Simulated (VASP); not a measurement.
# MnS (Alabandite): cell size against the level of theory, part 3 of 3

How close do the usual functionals, with and without dispersion, come to the cell of MnS (Alabandite)? LASPH is on for some levels and off for others; the table marks which. The start is a cell from a database of measured crystal structures.

VASP 6.6.1, plane waves and PAW; the level of theory is named at each step.

Still holding for the runs below: The cell holds one magnetic atom, so no antiferromagnetic order fits into it. Experiment finds antiferromagnetic order in this phase (below 150 K, arxiv:1108.4537), so this ferromagnetic run describes another state. The k-mesh is coarse for a metal.

So far. Step 3 (Relaxation with LDA): It ends at 13.68 Å³/atom, -23.3 % from the start, with -0.06 GPa left. The conventional cell has a = 4.783 Å. The largest moment is 3.20 μB. That is far more than a functional's usual error. Step 4 (Relaxation with r2SCAN): It ends at 17.70 Å³/atom, -0.7 % from the start, with 0.08 GPa left. The conventional cell has a = 5.212 Å. The largest moment is 4.49 μB.

## 5. Relaxation with PBE + D3(BJ)

This step: PBE with D3(BJ), spin-polarised from a ferromagnetic start (one magnetic atom a cell); plane waves and PAW (Mn_pv, S) (VASP 6.6.1).

A dispersion term adds the long-range attraction that semilocal functionals lack. D3 with Becke-Johnson damping keeps a finite attraction at short range.

Input file INCAR:

```
SYSTEM = MnS
PREC = Accurate
ENCUT = 520
EDIFF = 1E-06
NELM = 100
ISMEAR = -1
SIGMA = 0.05
LREAL = .FALSE.
ALGO = Normal
GGA = PE
IVDW = 12
NBANDS = 19
ISPIN = 2
MAGMOM = 4 0
LMAXMIX = 4
LORBIT = 11
LWAVE = .FALSE.
LCHARG = .FALSE.
KPAR = 2
IBRION = 2
NSW = 60
ISIF = 3
EDIFFG = -0.01
```

Input file POSCAR:

```
MnS
1.0
    0.0000000000      2.6122500000      2.6122500000
    2.6122500000      0.0000000000      2.6122500000
    2.6122500000      2.6122500000      0.0000000000
Mn S
1 1
Direct
    0.0000000000      0.0000000000      0.0000000000
    0.5000000000      0.5000000000      0.5000000000
```

Input file KPOINTS:

```
Automatic mesh
0
Gamma
6 6 6
0 0 0
```

The projector-augmented-wave data sets are Mn_pv and S (PBE family, release 64).

Started as:

```sh
> mpirun -np 2 vasp_std
```

The program printed:

```text
[... set-up lines as in an earlier step ...]
 entering main loop
       N       E                     dE             d eps       ncg     rms          rms(c)
[... 15 cycles as in an earlier step ...]
   1 F= -.14881692E+02 E0= -.14878826E+02  d E =-.148817E+02  mag=     4.6750
[... from here on, the cycles between the ionic steps are left out ...]
   2 F= -.14977228E+02 E0= -.14974520E+02  d E =-.955358E-01  mag=     4.4348
   3 F= -.14911486E+02 E0= -.14908438E+02  d E =-.297940E-01  mag=     4.6432
   4 F= -.14931358E+02 E0= -.14927903E+02  d E =-.496663E-01  mag=     4.6163
   5 F= -.14982153E+02 E0= -.14978556E+02  d E =-.100461E+00  mag=     4.4776
   6 F= -.14997438E+02 E0= -.14994817E+02  d E =-.115746E+00  mag=     4.4476
   7 F= -.15001194E+02 E0= -.14998668E+02  d E =-.119503E+00  mag=     4.4422
   8 F= -.15000273E+02 E0= -.14997692E+02  d E =-.118581E+00  mag=     4.4391
   9 F= -.15001378E+02 E0= -.14998838E+02  d E =-.119686E+00  mag=     4.4411
[...]
reached required accuracy - stopping structural energy minimisation
```

Wall time 2.4 min (2 MPI ranks of AMD EPYC 7R43, shared host); peak memory 0.3 GiB.

Parts of OUTCAR (step 5):

```text
 Edisp (eV)   -0.91414

 Edisp (eV)   -0.91232

  Total       0.01366     0.01366     0.01366    -0.00000    -0.00000     0.00000
  in kB       0.69089     0.69089     0.69089    -0.00000    -0.00000     0.00000
  external pressure =        0.69 kB  Pullay stress =        0.00 kB

 POSITION                                       TOTAL-FORCE (eV/Angst)
 -----------------------------------------------------------------------------------
      0.00000      0.00000      0.00000        -0.000000      0.000000     -0.000000
      2.51152      2.51152      2.51152         0.000000     -0.000000      0.000000
 -----------------------------------------------------------------------------------
    total drift:                               -0.000000      0.000000      0.000000

  FREE ENERGIE OF THE ION-ELECTRON SYSTEM (eV)
  ---------------------------------------------------
  free  energy   TOTEN  =       -15.0013778074 eV

  energy  without entropy=      -14.9962991655  energy(sigma->0) =      -14.99883849

 magnetization (x)
# of ion       s       p       d       tot
------------------------------------------
    1        0.053   0.045   3.956   4.055
    2        0.029   0.054   0.000   0.082
--------------------------------------------------
tot          0.082   0.099   3.956   4.137

[... 2 parts as in an earlier step ...]

[... 2 further parts left out ...]
[key lines of the parts left out:]
E-fermi :   7.8702
```

Relaxation path:

| step | energy less that of the first step (eV) | largest force (eV/Å) | pressure (GPa) | volume (Å³) |
| --- | --- | --- | --- | --- |
| 1 | 0.0000 | 0.0000 | -7.76 | 35.65 |
| 2 | -0.0955 | 0.0000 | 51.13 | 31.38 |
| 3 | -0.0298 | 0.0000 | -6.89 | 35.00 |
| 4 | -0.0497 | 0.0000 | -6.15 | 34.51 |
| 5 | -0.1005 | 0.0000 | -3.99 | 32.92 |
| 6 | -0.1157 | 0.0000 | -2.26 | 32.14 |
| 7 | -0.1195 | 0.0000 | -0.79 | 31.76 |
| 8 | -0.1186 | 0.0000 | 3.86 | 31.57 |
| 9 | -0.1197 | 0.0000 | 0.07 | 31.68 |

| conventional cell, symmetrised | before | after | change |
| --- | --- | --- | --- |
| a (Å) | 5.224 | 5.023 | -3.9 % |
| b (Å) | 5.224 | 5.023 | -3.9 % |
| c (Å) | 5.224 | 5.023 | -3.9 % |
| volume (Å³/atom) | 17.83 | 15.84 | -11.1 % |

Final coordinates:

```
Mn S
1.0
     0.00000    2.51152    2.51152
     2.51152    0.00000    2.51152
     2.51152    2.51152    0.00000
Mn S
1 1
Direct
  0.00000 0.00000 0.00000
  0.50000 0.50000 0.50000
```

Spin moment in the PAW sphere by atom:

| atom | spin moment in the PAW sphere (μB) |
| --- | --- |
| Mn1 | 4.05 |
| S2 | 0.08 |

It ends at 15.84 Å³/atom, -11.1 % from the start, with 0.07 GPa left. The conventional cell has a = 5.023 Å. The largest moment is 4.05 μB. Against plain PBE, the dispersion term moves a by -1.4 %.

## 6. The cells as a table

This step: relaxed cells at several levels; plane waves and PAW (VASP 6.6.1).

No new run; the numbers come from the runs before.

Lengths are those of the conventional cell; cost is the wall time of each run, as given at its step, times its ranks, without the set-up around it; LASPH differs between rows, which moves results and costs too. Results by level, by row:

| level | volume (Å³/atom) | change from the start (%) | a (Å) | largest site moment (μB) | cost (core minutes) | LASPH |
| --- | --- | --- | --- | --- | --- | --- |
| PBE | 16.53 | -7.2 | 5.095 | 4.102 | 1.47 | off |
| LDA | 13.68 | -23.3 | 4.783 | 3.2 | 2.6 | off |
| r2SCAN | 17.7 | -0.7 | 5.212 | 4.488 | 5.1 | on |
| PBE + D3(BJ) | 15.84 | -11.1 | 5.023 | 4.055 | 4.84 | off |

## 7. Summary of results

| Property | Result |
| --- | --- |
| volume, PBE | 16.53 Å³/atom |
| volume, LDA | 13.68 Å³/atom |
| volume, r2SCAN | 17.70 Å³/atom |
| volume, PBE + D3(BJ) | 15.84 Å³/atom |

**Reading.** For MnS (Alabandite) the levels give volumes between 13.68 Å³/atom (LDA) and 17.70 Å³/atom (r2SCAN), a spread of 29.4 %, while the cost of the finished runs spans a factor of 3.5. Within 1 % of experiment on every length: r2SCAN. The nearest is r2SCAN. Thermal and zero-point expansion, often some tenths of a per cent in length, bear on this order: with the measured lengths lowered by an assumed 0.4 % the nearest is still r2SCAN. The costs hold the number of ionic steps as well as the price of the functional. Adding D3(BJ) to PBE changes the volume by -4.2 % (a by -1.4 %). Within 0.02 Å all end in space group Fm-3m; the runs can't lower the symmetry of the start. The k-sampling is coarse for a metal, so the Fermi level, moments, pressures and the shape of the cell carry errors. Only the typed magnetic starts were tried, so the magnetic ground state may differ and with it the other results. Only ferromagnetic starts were used, while the crystal orders antiferromagnetically, so what depends on the order belongs to another state. LASPH is on for some levels and off for others, so differences between them are not the functional's alone. The largest site moment differs between levels, from 3.20 μB (LDA) to 4.49 μB (r2SCAN); larger moments and larger volumes go together in magnets, so the two can't be judged apart. Each is a single relaxation on the plane waves of the start cell, so larger changes of volume carry a basis-set error that was not tested here.

Comparison with the measured values:

| quantity | measured | PBE | LDA | r2SCAN | PBE + D3(BJ) |
| --- | --- | --- | --- | --- | --- |
| lattice constant a (Å) | 5.224 | 5.095 (-2.5 %) | 4.783 (-8.4 %) | 5.212 (-0.2 %) | 5.023 (-3.8 %) |

Measured values from arxiv:2101.01947 (2021).

How well it matches: For the lattice constant a, of the levels listed nearest comes r2SCAN (-0.2 %) and farthest LDA (-8.4 %). The runs are ferromagnetic and the sample is antiferromagnetic, so the match is not graded. For lattice constants the calculation has a static lattice, without zero-point motion or thermal expansion.

[Lines on the potential files, build, host, timing and source positions are cut from VASP's logs without a mark.]

[Logs are printed without paths, hosts, clocks, repeated set-up lines and the standing remarks that a program may print on its own settings, such as how far it seeks lower states.]

[Hosts, paths, dates, database ids (printed as entryN), source tags and the programs' standing remarks are cut or masked in the printed files.]

[A measured line is paired with the nearest computed mode of its activity, which favours agreement.]

[In band tables of VASP the shares of atoms and orbitals are scaled to a sum of 1 inside the atoms' spheres.]
